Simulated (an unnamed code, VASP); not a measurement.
**Cross-check of Si (Silicon) between VASP and the unnamed code**

One calculation is typed for both programs; each brings its own data sets. How far apart do they land? The cell is taken from a series of runs on this material, whose earlier steps may have relaxed, scaled, displaced or heated it; both programs get it as it stands.

Main program and level: unnamed code; plane waves, with VASP 6.6.1 beside it; BLYP with D3(BJ).

### Step 1. Set-up

It takes space group Fd-3m (No. 227, cubic). Conventional cell: a = 5.431 Å, b = 5.431 Å, c = 5.431 Å, α = 90.00°, β = 90.00°, γ = 90.00°. Nearest to Si lie 4 Si at 2.35 Å.

### Step 2. The unnamed code: relaxation of cell and atoms, BLYP with D3(BJ)

The unnamed code runs on its default PAW (the set named soft_2) files.

The relaxed volume is the usual yardstick between codes: in a stiff, nearly cubic crystal its relative difference is about their pressure difference at one cell divided by the bulk modulus.

input.yaml

```yaml
crystal:
  lattice:
    - [0.0, 2.71548, 2.71548]
    - [2.71548, 0.0, 2.71548]
    - [2.71548, 2.71548, 0.0]
  atoms:
    - { symbol: Si, position: [0.0, 0.0, 0.0] }
    - { symbol: Si, position: [0.25, 0.25, 0.25] }
kpoints:
  mp_grid: { grid: [10, 10, 10] }
hamiltonian:
  xc: blyp
  dispersion: d3bj
scf:
  occupations: { method: gaussian, width: 0.02 }
output:
  forces: true
  stress: true
  eigenvalues: true
relax:
  adjacent_minimum: "off"
  f_tol: 0.005
  max_steps: 60
  cell: { stress_tol: 0.03 }
```

On the command line:

```sh
dft run input.yaml --threads 4 --pin off --max-ram 8192MiB --backend cpu --events-out ev --progress --plain --runs-dir out
```

Numbers of over 12 decimals in the logs are rounded to 6 here.

The program printed:

```text
Engine: dft, x86_64-unknown-linux-gnu
Pseudopotentials: kind: paw
Pseudopotential: Si, paw, valence charge 4, recommended cutoff 420 eV (normal), Si.paw
Functional definition: BLYP
  parameter beta = 0.0042
  parameter a = 0.04918
  parameter b = 0.132
  parameter c = 0.2533
  parameter d = 0.349
  exchange = b88_x(beta = beta)
  correlation = lyp_c(a = a, b = b, c = c, d = d)
Crystal: 2 atoms, lattice volume = 40.047 Å³
Basis set: ecut = 420 eV, 749 PW (Γ), exchange–correlation on 54×54×54 points (8 copies of the dense FFT grid, shifted against one another)
Bands: 8, of which v1, the nominal top of the filled ones, is band 4 counted from 1 (3 counted from 0)
Symmetry: 48 space group operations
Space group: Fd-3m (ITA 227), of the structure as read, at distance tolerance 3.4e-5 Å
k-points: 47 of 1000
Non-local potential: Si, projectors of the file, l = 0: 2, l = 1: 2, l = 2: 2
PAW form: soft (Blöchl's): semilocal exchange-correlation on the pseudo side does not see the compensation charge
PAW frozen core: Si, regenerated for the run's functional, and the local potential with it (the file was generated under x = pbe(κ = 0.804, μ = 0.219515), c = pbe(β = 0.066725))
PAW one-centre angular grid: Si, 110 points (default); XC on 64 Gauss nodes
Initial density: superposition of atomic densities (neutral atoms: chi_scale 0, normalization atom), corrected by the library's trained network
Initial wavefunctions: pseudopotential atomic-orbital guess
Functional: x = b88, c = lyp
SCF iter   1: F=—  HF=-1280.310677 eV  |F-HF|=—  |Δ(HF+E_count)|=         —  Δρ=6.57e-3  dr2=2.76e-2  ethr=1.77e-3  ⟨swp⟩=6.3  Hψ=3428  notcnv=0
preconditioner: auto → none  [insulator: Δε(μ)=0.890 eV  Ē_g=9.573 eV  σ=0.020 eV  W_gap=1.00  n_scr=8 (ndim 8)  ℏωp=16.6 eV  f_vac=0.000  D(μ)=0.00/eV (n_scr^D=0)  ε∞_Penn≈4.0]
SCF iter   2: F=—  HF=-1280.299793 eV  |F-HF|=—  |Δ(HF+E_count)|=   1.09e-2  Δρ=2.19e-3  dr2=2.85e-3  ethr=3.46e-4  ⟨swp⟩=2.0  Hψ=943  notcnv=0
SCF iter   3: F=—  HF=-1280.298608 eV  |F-HF|=—  |Δ(HF+E_count)|=   1.19e-3  Δρ=1.66e-4  dr2=5.53e-6  ethr=3.56e-5  ⟨swp⟩=2.8  Hψ=752  notcnv=0
SCF iter   4: F=—  HF=-1280.298618 eV  |F-HF|=—  |Δ(HF+E_count)|=   9.82e-6  Δρ=1.91e-5  dr2=6.86e-8  ethr=6.91e-8  ⟨swp⟩=2.0  Hψ=564  notcnv=0
iter 5 did not close the SCF: its close was put off for the readings that it lacked (scf_convergence_deferred on its scf_iter line)
SCF iter   5: F=-1280.298618 eV  HF=-1280.298618 eV  |F-HF|=4.87e-9  |Δ(HF+E_count)|=   5.49e-8  Δρ=4.63e-6  dr2=3.28e-9  ethr=8.57e-10  ⟨swp⟩=2.0  Hψ=564  notcnv=0
SCF iter   6: F=-1280.298618 eV  HF=-1280.298618 eV  |F-HF|=2.96e-12  |Δ(HF+E_count)|=   5.54e-9  Δρ=1.66e-7  dr2=6.55e-12  ethr=4.10e-11  ⟨swp⟩=1.0  Hψ=1129  notcnv=0
SCF 1 converged in 6 iterations: F = -1280.298618 eV  dr2 = 6.55e-12
  greatest PAW one-centre occupation: 0.638 electrons in one spin orbital (limit 2), on the Si atom at site 1 (counted from 0), in its partial waves of l = 0
relax step   1: F+E_penalty+E_count = -1280.29861801 eV  Δ(F+E_penalty+E_count) = +0.000e0 eV  max|allowed force component| = 2.776e-17 eV/Å  Δτ_max = 0.0000 Å  P = -0.809 GPa  Ω = 40.047 Å³  (6 SCF iters, dr2 threshold 1.00e-7 eV, accepted)
[...]
relax step   2: F+E_penalty+E_count = -1280.29954420 eV  Δ(F+E_penalty+E_count) = -9.262e-4 eV  max|allowed force component| = 3.123e-17 eV/Å  Δτ_max = 0.0000 Å  P = -0.259 GPa  Ω = 39.786 Å³  energy of the carried Pulay correction = +5.238e-5 eV  (3 SCF iters, dr2 threshold 2.00e-7 eV, accepted)
[...]
relax step   3: F+E_penalty+E_count = -1280.29966566 eV  Δ(F+E_penalty+E_count) = -1.215e-4 eV  max|allowed force component| = 3.701e-17 eV/Å  Δτ_max = 0.0000 Å  P = +0.006 GPa  Ω = 39.664 Å³  energy of the carried Pulay correction = +7.694e-5 eV  (3 SCF iters, dr2 threshold 1.68e-7 eV, accepted)
[...]
relax step   4: F+E_penalty+E_count = -1280.29958526 eV  Δ(F+E_penalty+E_count) = +8.040e-5 eV  max|allowed force component| = 6.939e-17 eV/Å  Δτ_max = 0.0000 Å  P = +0.003 GPa  Ω = 39.664 Å³  stress off target by 2.63e-3 GPa  SCF on the basis re-selected at this cell (its energy is not comparable with the rows above)  (4 SCF iters)
basis re-selected at this cell: Δ(F+E_penalty+E_count) = +8.040e-5 eV, ΔP = -0.003 GPa vs the last step (what re-selecting the basis moved, of the pressure what is left beyond the Pulay correction that the steps carried, after the strain that the cell walked since its last selection, with what the two solves' SCF thresholds leave and, on support functions, any second-order correction that the steps lacked; it is no m [...]
SCF converged after 4 iterations
Free energy (F): -1280.299585 eV
Harris-Foulkes:  -1280.299585 eV  (|F-HF|=6.82e-13)
Internal energy: -1280.299585 eV  (E = F + TS)
E sigma→0 (E₀):  -1280.299585 eV
Fermi energy:    7.102171 eV
--- Per-component energies (eV) ---
  E_band       = 13.493025
  E_kinetic    = 82.277106
  E_local      = -57.680323  (includes V_loc(G=0)·N_el)
  E_nonlocal   = 54.326435
  E_hartree    = 15.700165
  E_xc         = -108.790046
  E_vxc        = -90.988596  (∫ρ·V_xc dr)
  E_paw        = -1035.498204  (= ΣΔE_a)
  E_vpaw       = -5.841937  (= ΣTr[D̂ρ^β])
  E_aug_tail   = 0.000012  (compensation charges beyond the density's cutoff)
  E_ewald      = -229.253913
  E_disp       = -1.409713  (pairwise vdW)
  E_core_change = 0.028896  (= ΣΔE_core)
  E_smearing   = -0.000000  (= −TS)
  E_closure    = 0.000000  (closes the sum)
  Σ components = -1280.299585   (vs F -1280.299585, Δ=0.00e0)
--- Forces (eV/Å), atoms counted from 1 ---
  atom   1  Si     0.00000000    -0.00000000    -0.00000000
  atom   2  Si    -0.00000000     0.00000000     0.00000000
  max |Σ_I F_I| component: 2.78e-17 eV/Å
--- Stress (GPa, compression-positive) ---
        0.002627      -0.000000      -0.000000
       -0.000000       0.002627       0.000000
       -0.000000      -0.000000       0.002627
  P = ⅓ Tr σ = 0.0026 GPa (0.026 kbar)
--- Band table (eV; the first three rows and the last of 47) ---
  k-point 0: bands = ["-5.2264", "6.7091", "6.7091", "6.7091", "9.4088", "9.4088", "9.4088", "10.1213"]
  k-point 1: bands = ["-5.0958", "5.5869", "6.5192", "6.5192", "9.4045", "9.6929", "9.6929", "11.0522"]
  k-point 2: bands = ["-4.7103", "3.7404", "6.1480", "6.1480", "9.0501", "10.1989", "10.1989", "12.8384"]
  k-point 46: bands = ["-0.9568", "-0.9568", "3.0391", "3.0391", "10.3133", "10.3133", "12.7818", "12.7818"]
--- Relaxed structure (3 steps of the walk, 3 accepted, 1 SCFs on fresh bases) ---
  F+E_penalty+E_count = -1280.29958526 eV   max|allowed force component| = 6.939e-17 eV/Å   (the final SCF, on the basis selected at the relaxed cell)
  cell:  # Å, volume = 39.6641 Å³
    - [0, 2.706797, 2.706797]
    - [2.706797, 0, 2.706797]
    - [2.706797, 2.706797, 0]
  atoms:
    - { symbol: Si, position: [0, 0, 0] }
    - { symbol: Si, position: [0.250000, 0.250000, 0.250000] }
```

Run time: 10 s. Hardware: 4 threads of Intel Xeon at 2.50GHz (Skylake/Cascade Lake), shared host; peak memory 0.33 GiB.

Reading the cycles: dr2 is the Hartree energy of the density residual (eV), the measure of convergence; HF is the Harris–Foulkes estimate of the energy, which meets the free energy F at convergence.

### Step 3. VASP: relaxation of cell and atoms, BLYP with D3(BJ)

The same cell, functional (in two slightly different forms), mesh and smearing now go to VASP, with its own data sets.

Lines of VASP's logs that name or quote its potential files are left out.

INCAR

```
SYSTEM = Si
PREC = Accurate
ENCUT = 500
EDIFF = 1E-07
NELM = 120
ISMEAR = 0
SIGMA = 0.02
LREAL = .FALSE.
ALGO = Normal
GGA = B5
ALDAX = 1
AGGAX = 1
AGGAC = 1
ALDAC = 0
IVDW = 12
VDW_S6 = 1
VDW_S8 = 2.6996
VDW_A1 = 0.4298
VDW_A2 = 4.2359
NBANDS = 10
LORBIT = 11
LWAVE = .FALSE.
LCHARG = .FALSE.
ISIF = 3
IBRION = 2
NSW = 80
EDIFFG = -0.005
LASPH = .TRUE.
GGA_COMPAT = .FALSE.
NELMIN = 4
EFERMI = MIDGAP
```

POSCAR

```
Si
1.0
    0.0000000000      2.7154800000      2.7154800000
    2.7154800000      0.0000000000      2.7154800000
    2.7154800000      2.7154800000      0.0000000000
Si
2
Direct
    0.0000000000      0.0000000000      0.0000000000
    0.2500000000      0.2500000000      0.2500000000
```

KPOINTS

```
Automatic mesh
0
Gamma
10 10 10
0 0 0
```

The projector-augmented-wave data sets are Si (PBE family, release 64).

On the command line:

```sh
mpirun -np 1 vasp_std
```

The program printed:

```text
[banner, memory and clock lines left out]
running    1 mpi-ranks, on    1 nodes
 distrk:  each k-point on    1 cores,    1 groups
 distr:  one band on    1 cores,    1 groups

 POSCAR found type information on POSCAR Si
 POSCAR found :  1 types and       2 ions
|                                                                             |
|               ----> ADVICE to this user running VASP <----                  |
|                                                                             |
|     You enforced a specific xc type in the INCAR file but a different       |
|     [... a line on the potential file left out ...]
|     I HOPE YOU KNOW WHAT YOU ARE DOING!                                     |
|                                                                             |

 LDA part: xc-table for (Slater(with rela. corr.)+VWN5), standard interpolation
 POSCAR, INCAR and KPOINTS ok, starting setup
 FFT: planning ... GRIDC
 FFT: planning ... GRID_SOFT
 FFT: planning ... GRID
 WAVECAR not read
 entering main loop
       N       E                     dE             d eps       ncg     rms          rms(c)
DAV:   1     0.699759094370E+01    0.69976E+01   -0.31043E+03   940   0.593E+02
DAV:   2    -0.914378589587E+01   -0.16141E+02   -0.15191E+02  1316   0.822E+01
DAV:   3    -0.961515670661E+01   -0.47137E+00   -0.46992E+00  1198   0.125E+01
DAV:   4    -0.961890468166E+01   -0.37480E-02   -0.37472E-02  1216   0.140E+00
DAV:   5    -0.961893877181E+01   -0.34090E-04   -0.34090E-04  1124   0.119E-01    0.392E+00
DAV:   6    -0.950645766634E+01    0.11248E+00   -0.11370E-01  1036   0.158E+00    0.249E+00
DAV:   7    -0.945464405789E+01    0.51814E-01   -0.25298E-01  1044   0.231E+00    0.330E-01
DAV:   8    -0.945545224460E+01   -0.80819E-03   -0.90941E-03  1050   0.535E-01    0.968E-02
DAV:   9    -0.945535542456E+01    0.96820E-04   -0.62863E-04  1144   0.134E-01    0.404E-02
DAV:  10    -0.945537286396E+01   -0.17439E-04   -0.35730E-05  1072   0.435E-02    0.199E-02
DAV:  11    -0.945537250440E+01    0.35956E-06   -0.80022E-07  1212   0.688E-03    0.848E-04
DAV:  12    -0.945537244609E+01    0.58305E-07   -0.18851E-08   810   0.103E-03
   1 F= -.10851017E+02 E0= -.10851017E+02  d E =-.108510E+02
 curvature:   0.00 expect dE= 0.000E+00 dE for cont linesearch  0.000E+00
 trial: gam= 0.00000 g(F)=  0.435E-49 g(S)=  0.194E-02 ort = 0.000E+00 (trialstep = 0.100E+01)
 search vector abs. value=  0.194E-02
 bond charge predicted
       N       E                     dE             d eps       ncg     rms          rms(c)
DAV:   1    -0.943937275914E+01    0.16000E-01   -0.29729E-02  1002   0.812E-01    0.147E-01
DAV:   2    -0.943885359172E+01    0.51917E-03   -0.60804E-04  1010   0.141E-01    0.949E-02
DAV:   3    -0.943859047594E+01    0.26312E-03   -0.56176E-04  1008   0.100E-01    0.209E-02
DAV:   4    -0.943859157308E+01   -0.10971E-05   -0.10370E-05  1082   0.223E-02    0.172E-02
DAV:   5    -0.943859287078E+01   -0.12977E-05   -0.10937E-06  1102   0.731E-03    0.187E-03
DAV:   6    -0.943859279291E+01    0.77869E-07   -0.28739E-08   522   0.113E-03
   2 F= -.10851478E+02 E0= -.10851478E+02  d E =-.460145E-03
 trial-energy change:   -0.000460  1 .order   -0.000442   -0.001938    0.001054
 step:   0.6559(harm=  0.6478)  dis= 0.00000  next Energy=   -10.851658 (dE=-0.641E-03)
 bond charge predicted
       N       E                     dE             d eps       ncg     rms          rms(c)
DAV:   1    -0.944485241512E+01   -0.62595E-02   -0.35054E-03   998   0.278E-01    0.506E-02
DAV:   2    -0.944479034217E+01    0.62073E-04   -0.70743E-05  1012   0.484E-02    0.327E-02
DAV:   3    -0.944475776796E+01    0.32574E-04   -0.66526E-05  1020   0.346E-02    0.706E-03
DAV:   4    -0.944475755149E+01    0.21647E-06   -0.12253E-06  1054   0.765E-03    0.579E-03
DAV:   5    -0.944475694301E+01    0.60848E-06   -0.12865E-07   936   0.250E-03    0.609E-04
DAV:   6    -0.944475696467E+01   -0.21663E-07   -0.34819E-09   486   0.402E-04
   3 F= -.10851659E+02 E0= -.10851659E+02  d E =-.641179E-03
 curvature:  -0.32 expect dE=-0.133E-07 dE for cont linesearch -0.133E-07
 trial: gam= 0.00000 g(F)=  0.963E-50 g(S)=  0.412E-07 ort =-0.893E-05 (trialstep = 0.931E+00)
 search vector abs. value=  0.413E-07
 reached required accuracy - stopping structural energy minimisation
```

Parts of OUTCAR (step 3):

```text
ion  position               nearest neighbor table
   1  0.000  0.000  0.000-   2 2.35   2 2.35   2 2.35   2 2.35
   2  0.250  0.250  0.250-   1 2.35   1 2.35   1 2.35   1 2.35

  LATTYP: Found a face centered cubic cell.
 ALAT       =     5.4309600000

 Subroutine GETGRP returns: Found 48 space group operations
 (whereof 24 operations were pure point group operations)

The static configuration has the point symmetry T_d .
 The point group associated with its full space group is O_h .

 Found     47 irreducible k-points:

   k-points           NKPTS =     47   k-points in BZ     NKDIM =     47   number of bands    NBANDS=     10

   dimension x,y,z NGX =    28 NGY =   28 NGZ =   28
   dimension x,y,z NGXF=    56 NGYF=   56 NGZF=   56

   ENCUT  =  500.0 eV  36.75 Ry    6.06 a.u.   7.00  7.00  7.00*2*pi/ulx,y,z

   NELECT =       8.0000    total number of electrons

 k-points in reciprocal lattice and weights: Automatic mesh
   0.00000000  0.00000000  0.00000000       0.001
   0.10000000  0.00000000  0.00000000       0.008
   0.20000000  0.00000000  0.00000000       0.008
   0.30000000  0.00000000  0.00000000       0.008
   0.40000000  0.00000000  0.00000000       0.008
   0.50000000  0.00000000  0.00000000       0.004
   0.10000000  0.10000000  0.00000000       0.006
   0.20000000  0.10000000  0.00000000       0.024
   0.30000000  0.10000000  0.00000000       0.024
[...]
-0.30000000  0.40000000  0.20000000       0.024
  -0.30000000  0.50000000  0.20000000       0.012

 Edisp (eV)   -1.41288

 average (electrostatic) potential at core
       1 -82.9366       2 -82.9366

 E-fermi :   6.6976

 k-point     1 :       0.0000    0.0000    0.0000
  band No.  band energies     occupation
      1      -5.6250      2.00000
      2       6.2982      2.00000
      3       6.2982      2.00000
      4       6.2982      2.00000
      5       9.0074      0.00000
      6       9.0074      0.00000
      7       9.0074      0.00000
      8       9.7158      0.00000
      9      14.2281      0.00000
    ...

 k-point     2 :       0.1000    0.0000    0.0000
  band No.  band energies     occupation
      1      -5.4945      2.00000
      2       5.1777      2.00000
      3       6.1082      2.00000
      4       6.1082      2.00000
      5       9.0030      0.00000
      6       9.2918      0.00000
      7       9.2918      0.00000
      8      10.6450      0.00000
      9      13.8852      0.00000
    ...

 k-point     3 :       0.2000    0.0000    0.0000
  band No.  band energies     occupation
      1      -5.1094      2.00000
      2       3.3326      2.00000
      3       5.7366      2.00000
      4       5.7366      2.00000
      5       8.6493      0.00000
      6       9.7991      0.00000
      7       9.7991      0.00000
      8      12.4287      0.00000
      9      13.5772      0.00000
    ...

 Edisp (eV)   -1.40690

  Total       0.00075     0.00075     0.00075     0.00000     0.00000     0.00000
  in kB       0.03042     0.03042     0.03042     0.00000     0.00000     0.00000
  external pressure =        0.03 kB  Pullay stress =        0.00 kB

  energy-cutoff  :      500.00
  volume of cell :       39.74
      direct lattice vectors                 reciprocal lattice vectors
     0.000000000  2.708448842  2.708448842    -0.184607511  0.184607511  0.184607511
     2.708448842 -0.000000000  2.708448842     0.184607511 -0.184607511  0.184607511
     2.708448842  2.708448842  0.000000000     0.184607511  0.184607511 -0.184607511

 POSITION                                       TOTAL-FORCE (eV/Angst)
 -----------------------------------------------------------------------------------
      0.00000      0.00000      0.00000         0.000000      0.000000      0.000000
      1.35422      1.35422      1.35422        -0.000000     -0.000000     -0.000000
 -----------------------------------------------------------------------------------
    total drift:                                0.000000      0.000000     -0.000000

  FREE ENERGIE OF THE ION-ELECTRON SYSTEM (eV)
  ---------------------------------------------------
  free  energy   TOTEN  =       -10.8516585737 eV

  energy  without entropy=      -10.8516585737  energy(sigma->0) =      -10.85165857

 reached required accuracy - stopping structural energy minimisation

 total charge
# of ion       s       p       d       tot
------------------------------------------
    1        0.753   0.958   0.000   1.711
    2        0.753   0.958   0.000   1.711
--------------------------------------------------
tot          1.506   1.917   0.000   3.423

[... 3 further parts left out ...]
```

### Step 4. Differences

Known differences besides the potentials themselves: the cutoff is 420 eV in the unnamed code and 500 eV in VASP; the unnamed code makes its cores anew for this functional, VASP keeps those of its PBE data sets; VASP's log shows a relativistic correction to its local exchange, the unnamed code's none; the unnamed code adds a Pulay correction to the stress that steers its cell, VASP none. Total energies have different zeros and are not compared.

Compared:

```tsv
quantity	unnamed code	VASP	difference
volume (Å³)	39.66	39.74	-0.18 %
edge a after relaxation, in the typed setting (Å)	3.828	3.830	-0.06 %
```

### Step 5. Results

```
difference in volume (relaxation of cell and atoms, BLYP with D3(BJ)) : -0.18 %
```

**Reading.** The difference in volume is -0.18 % (relaxation of cell and atoms, BLYP with D3(BJ)), within the 1.2 % picked in this series as the mark of a large difference, as far as the stopping tolerances let one tell. Such differences can come from data sets, numerical settings and the points named under the comparisons, not from the functional's error against experiment.

[Lines on the potential files, build, host, timing and source positions are cut from VASP's logs without a mark.]

[Logs are printed without paths, hosts, clocks, repeated set-up lines and the standing remarks that a program may print on its own settings, such as how far it seeks lower states.]

[Hosts, paths, dates, database ids (printed as entryN), source tags and the programs' standing remarks are cut or masked in the printed files.]

[VASP runs that did not converge can be left out without a line of their own.]
